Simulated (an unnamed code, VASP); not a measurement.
# Na2SO4: VASP beside the unnamed code, part 2 of 2

One calculation is typed for both programs; each brings its own data sets and cutoff. How far apart do they land?

VASP 6.6.1 and the unnamed code.

So far: Starting point; VASP: single point, LDA.

The database entry behind the starting cell is an old determination (1940), so it need not match the best structure at ambient conditions.

## 3. The unnamed code: single point, LDA

Level of this step: the unnamed code beside VASP: Kohn-Sham DFT, plane waves, LDA (unnamed code).

The unnamed code runs on its default PAW (the set named soft_2) files.

The same cell, functional (in two slightly different forms), mesh and smearing now go to the unnamed code, which takes its cutoff from its data sets.

File input.yaml:

```yaml
crystal:
  lattice:
    - [2.795, -4.465, 0.0]
    - [2.795, 4.465, 0.0]
    - [0.0, 0.0, 6.98]
  atoms:
    - { symbol: S, position: [0.847, 0.153, 0.75] }
    - { symbol: S, position: [0.153, 0.847, 0.25] }
    - { symbol: Na, position: [0.5, 0.5, 0.5] }
    - { symbol: Na, position: [0.5, 0.5, 0.0] }
    - { symbol: Na, position: [0.185, 0.815, 0.75] }
    - { symbol: Na, position: [0.815, 0.185, 0.25] }
    - { symbol: O, position: [0.25, 0.75, 0.428] }
    - { symbol: O, position: [0.75, 0.25, 0.928] }
    - { symbol: O, position: [0.75, 0.25, 0.572] }
    - { symbol: O, position: [0.25, 0.75, 0.072] }
    - { symbol: O, position: [0.273, 0.167, 0.25] }
    - { symbol: O, position: [0.727, 0.833, 0.75] }
    - { symbol: O, position: [0.167, 0.273, 0.75] }
    - { symbol: O, position: [0.833, 0.727, 0.25] }
hamiltonian:
  xc: lda
  pseudopotentials: { kind: paw }
kpoints:
  mp_grid: { grid: [4, 4, 3] }
scf:
  occupations: { method: gaussian, width: 0.01 }
  n_extra_bands: 7
output:
  forces: true
  stress: true
  eigenvalues: true
```

Command:

```bash
$ dft run input.yaml --threads 4 --pin off --max-ram 9216MiB --backend cpu --events-out ev --progress --plain --runs-dir out
```

Numbers of over 12 decimals in the logs are rounded to 6 here.

The program printed:

```text
scf.n_extra_bands = 7 over 48 filled bands (N_el = 96.0): the run solves 55 bands
Engine: dft, aarch64-unknown-linux-gnu
Pseudopotentials: kind: paw
Pseudopotential: S, paw, valence charge 6, recommended cutoff 420 eV (normal), S.paw
Pseudopotential: Na, paw, valence charge 9, recommended cutoff 420 eV (normal), Na.paw
Pseudopotential: O, paw, valence charge 6, recommended cutoff 420 eV (normal), O.paw
Functional definition: SPW92
  exchange = slater_x
  correlation = pw_c
Crystal: 14 atoms, lattice volume = 174.216 Å³
Basis set: ecut = 420 eV, 3413 PW (Γ)
Bands: 55, of which v1, the nominal top of the filled ones, is band 48 counted from 1 (47 counted from 0)
Symmetry: 8 space group operations
Space group: Cmcm (ITA 63), of the structure as read, at distance tolerance 5.6e-5 Å
k-points: 14 of 48
Non-local potential: S, projectors of the file, l = 0: 2, l = 1: 2, l = 2: 2
Non-local potential: Na, projectors of the file, l = 0: 3, l = 1: 2, l = 2: 1
Non-local potential: O, projectors of the file, l = 0: 2, l = 1: 2, l = 2: 1
PAW form: soft (Blöchl's): semilocal exchange-correlation on the pseudo side does not see the compensation charge
PAW frozen core: S, regenerated for the run's functional, and the local potential with it (the file was generated under x = pbe(κ = 0.804, μ = 0.219515), c = pbe(β = 0.066725))
PAW frozen core: Na, regenerated for the run's functional, and the local potential with it (the file was generated under x = pbe(κ = 0.804, μ = 0.219515), c = pbe(β = 0.066725))
PAW frozen core: O, regenerated for the run's functional, and the local potential with it (the file was generated under x = pbe(κ = 0.804, μ = 0.219515), c = pbe(β = 0.066725))
PAW one-centre angular grid: S, 110 points (default); XC on 64 Gauss nodes
PAW one-centre angular grid: Na, 110 points (default); XC on 64 Gauss nodes
PAW one-centre angular grid: O, 110 points (default); XC on 64 Gauss nodes
Initial density: superposition of atomic densities (neutral atoms: chi_scale 0, normalization atom), corrected by the library's trained network
Initial wavefunctions: pseudopotential atomic-orbital guess
Functional: x = slater, c = lda
SCF iter   1: F=—  HF=-12053.341229 eV  |F-HF|=—  |Δ(HF+E_count)|=         —  Δρ=1.34e-2  dr2=2.48e-1  ethr=1.77e-3  ⟨swp⟩=7.0  Hψ=3448  notcnv=0
preconditioner: auto → Resta (q_TF=auto, 2.470 Å⁻¹)  ε∞=3.0  [insulator: Δε(μ)=4.587 eV  Ē_g=18.630 eV  σ=0.010 eV  W_gap=1.00  n_scr=44 (ndim 8)  ℏωp=26.4 eV  f_vac=0.097  D(μ)=0.00/eV (n_scr^D=0)  ε∞_Penn≈3.0]
SCF iter   2: F=—  HF=-12053.256311 eV  |F-HF|=—  |Δ(HF+E_count)|=   8.49e-2  Δρ=3.55e-3  dr2=1.52e-2  ethr=2.58e-4  ⟨swp⟩=3.9  Hψ=1670  notcnv=0  defer=29
SCF iter   3: F=—  HF=-12053.251990 eV  |F-HF|=—  |Δ(HF+E_count)|=   4.32e-3  Δρ=1.55e-3  dr2=3.79e-3  ethr=1.59e-5  ⟨swp⟩=2.9  Hψ=1191  notcnv=0  defer=29
SCF iter   4: F=—  HF=-12053.250972 eV  |F-HF|=—  |Δ(HF+E_count)|=   1.02e-3  Δρ=4.06e-4  dr2=1.93e-4  ethr=3.95e-6  ⟨swp⟩=2.1  Hψ=1130  notcnv=0  defer=29
SCF iter   5: F=—  HF=-12053.250959 eV  |F-HF|=—  |Δ(HF+E_count)|=   1.31e-5  Δρ=1.01e-4  dr2=1.19e-5  ethr=2.01e-7  ⟨swp⟩=2.9  Hψ=1467  notcnv=0  defer=29
SCF iter   6: F=—  HF=-12053.250967 eV  |F-HF|=—  |Δ(HF+E_count)|=   7.44e-6  Δρ=7.43e-5  dr2=7.53e-6  ethr=1.24e-8  ⟨swp⟩=2.0  Hψ=1224  notcnv=0  defer=29
SCF iter   7: F=—  HF=-12053.250965 eV  |F-HF|=—  |Δ(HF+E_count)|=   1.44e-6  Δρ=1.14e-5  dr2=1.76e-7  ethr=7.84e-9  ⟨swp⟩=2.0  Hψ=1103  notcnv=0  defer=29
SCF iter   8: F=-12053.250965 eV  HF=-12053.250965 eV  |F-HF|=2.09e-9  |Δ(HF+E_count)|=   3.89e-8  Δρ=2.19e-6  dr2=8.72e-9  ethr=1.04e-10  ⟨swp⟩=10.8  Hψ=3092  notcnv=0
SCF 1 converged in 8 iterations: F = -12053.250965 eV  dr2 = 8.72e-9
  greatest PAW one-centre occupation: 0.999 electrons in one spin orbital (limit 2), on the Na atom at site 3 (counted from 0), in its partial waves of l = 0
SCF converged after 8 iterations
Free energy (F): -12053.250965 eV
Harris-Foulkes:  -12053.250965 eV  (|F-HF|=2.09e-9)
Internal energy: -12053.250965 eV  (E = F + TS)
E sigma→0 (E₀):  -12053.250965 eV
Fermi energy:    5.437483 eV
--- Per-component energies (eV) ---
  E_band       = -1052.430854
  E_kinetic    = 2118.869435
  E_local      = -8218.883992  (includes V_loc(G=0)·N_el)
  E_nonlocal   = 919.948262
  E_hartree    = 2861.196635
  E_xc         = -927.809741
  E_vxc        = -1124.208058  (∫ρ·V_xc dr)
  E_paw        = -3296.045783  (= ΣΔE_a)
  E_vpaw       = -470.569510  (= ΣTr[D̂ρ^β])
  E_aug_tail   = 0.019885  (compensation charges beyond the density's cutoff)
  E_ewald      = -5512.190993
  E_core_change = 1.645327  (= ΣΔE_core)
  E_smearing   = -0.000000  (= −TS)
  E_closure    = -0.000000  (closes the sum)
  Σ components = -12053.250965   (vs F -12053.250965, Δ=0.00e0)
--- Forces (eV/Å), atoms counted from 1 ---
  atom   1  S      0.00000000     0.40184348     0.00000000
  atom   2  S      0.00000000    -0.40184348     0.00000000
  atom   3  Na    -0.00000000     0.00000000     0.00000000
  atom   4  Na     0.00000000    -0.00000000     0.00000000
  atom   5  Na     0.00000000     0.00158283     0.00000000
  atom   6  Na     0.00000000    -0.00158283     0.00000000
  atom   7  O     -0.00000000     1.06538757    -1.72708577
  atom   8  O     -0.00000000    -1.06538757    -1.72708577
  atom   9  O     -0.00000000    -1.06538757     1.72708577
  atom  10  O     -0.00000000     1.06538757     1.72708577
  atom  11  O     -1.07471079    -0.80530421     0.00000000
  atom  12  O      1.07471079     0.80530421     0.00000000
  atom  13  O     -1.07471079     0.80530421     0.00000000
  atom  14  O      1.07471079    -0.80530421     0.00000000
  max |Σ_I F_I| component: 2.22e-16 eV/Å
--- Stress (GPa, compression-positive) ---
       -6.530228       0.000000       0.000000
        0.000000      -8.203055       0.000000
        0.000000       0.000000     -10.481296
  P = ⅓ Tr σ = -8.4049 GPa (-84.049 kbar)
--- Band table (eV; the first three rows and the last of 14) ---
  k-point 0: bands = [... 44 lower, 2.5333, 2.7517, 2.8222, 2.8571, 7.8116, 10.4734, 10.5775, 10.9127, ... 3 higher]
  k-point 1: bands = [... 44 lower, 2.4977, 2.6214, 2.8640, 2.8904, 8.4238, 9.6984, 10.8240, 11.0869, ... 3 higher]
  k-point 2: bands = [... 44 lower, 2.5569, 2.6221, 2.6403, 2.8380, 8.5085, 10.5575, 10.8113, 11.0640, ... 3 higher]
  k-point 13: bands = [... 44 lower, 2.6422, 2.6617, 2.7233, 2.9586, 10.2230, 10.4029, 10.8571, 10.9408, ... 3 higher]
```

It took 3.1 s on 4 threads of Arm Neoverse V1, shared host; peak memory 0.53 GiB; 10 s of CPU time.

The run ends at a pressure of -8.40 GPa, with forces up to 2.0 eV/Å.

## 4. Comparison

Known differences besides the potentials themselves: the two LDA forms differ slightly; the data sets hold 96 valence electrons in the unnamed code (default PAW (the set named soft_2) files) and 88 in VASP; the cutoff is 420 eV in the unnamed code and 520 eV in VASP; the unnamed code makes its cores anew for this functional, VASP keeps those of its PBE data sets; VASP's log shows a relativistic correction to its local exchange, the unnamed code's none. Total energies have different zeros and are not compared.

Compared:

```csv
quantity,unnamed code,VASP,difference
pressure (GPa),-8.40,-8.06,-0.35
pressure without the unnamed code's Pulay correction (GPa),-9.18,-8.06,-1.12
gap on the k mesh (eV),4.748,4.725,+0.023
```

Forces on 7 of the 14 atoms, those with the largest forces and the largest differences (eV/Å; atoms numbered as in POSCAR):

```csv
atom,"unnamed code x, y, z","VASP x, y, z"
O7,"0.000, 1.065, -1.727","0.000, 1.004, -1.636"
O8,"0.000, -1.065, -1.727","0.000, -1.004, -1.636"
O9,"0.000, -1.065, 1.727","0.000, -1.004, 1.636"
O10,"0.000, 1.065, 1.727","0.000, 1.004, 1.636"
O11,"-1.075, -0.805, 0.000","-0.989, -0.740, 0.000"
O12,"1.075, 0.805, 0.000","0.989, 0.740, 0.000"
O13,"-1.075, 0.805, 0.000","-0.989, 0.740, 0.000"
```

The forces differ by 48 meV/Å r.m.s., which is 6.7 % of the r.m.s. force of 0.71 eV/Å (both taken over all components). A gap on the mesh is an upper bound, since the band edges may lie between its points. The unnamed code's pressure holds a Pulay correction of 0.77 GPa; VASP's holds none.

## 5. Further runs

Further runs change the set-up of one program: the unnamed code's method, potentials or start, or VASP's data sets, cutoff or form of LDA. The table gives the unnamed code less VASP for each quantity, since a change that brings one quantity closer may part another.

```csv
run,r.m.s. force difference (meV/Å),pressure (GPa),gap on the k mesh (eV),pressure without the unnamed code's Pulay correction (GPa)
as above,48,-0.35,0.023,-1.1
cores kept as stored,35,-0.23,0.028,-0.93
The unnamed code's larger PAW set (cutoff 900 eV),40,-0.27,0.027,-0.36
norm-conserving potentials (cutoff 1197 eV),120,-0.98,0.041,
```

Wall times of the further runs, in the table's order: the unnamed code 2.6 s, the unnamed code 9.7 s and the unnamed code 13 s, on 4 threads of Arm Neoverse V1, shared host.

## 6. Outcome

```json
{
 "r.m.s. force difference (single point, LDA)": "6.7 % of the r.m.s. force"
}
```

The r.m.s. force difference is 6.7 % of the r.m.s. force (single point, LDA), beyond the 3 % picked in this series as the mark of a large difference. Single point, LDA, cores kept as stored: r.m.s. force difference goes from 48 to 35 meV/Å; the difference in pressure goes from -0.35 to -0.23 GPa. Single point, LDA, the unnamed code's larger PAW set (cutoff 900 eV): the difference in pressure without the unnamed code's Pulay correction goes from -1.1 to -0.36 GPa. Single point, LDA, norm-conserving potentials (cutoff 1197 eV): r.m.s. force difference goes from 48 to 120 meV/Å; the difference in pressure goes from -0.35 to -0.98 GPa; the difference in gap on the k mesh goes from 0.023 to 0.041 eV. How closely two codes agree says nothing of how well the functional describes the real material.

[Lines on the potential files, build, host, timing and source positions are cut from VASP's logs without a mark.]

[Logs are printed without paths, hosts, clocks, repeated set-up lines and the standing remarks that a program may print on its own settings, such as how far it seeks lower states.]

[Hosts, paths, dates, database ids (printed as entryN), source tags and the programs' standing remarks are cut or masked in the printed files.]
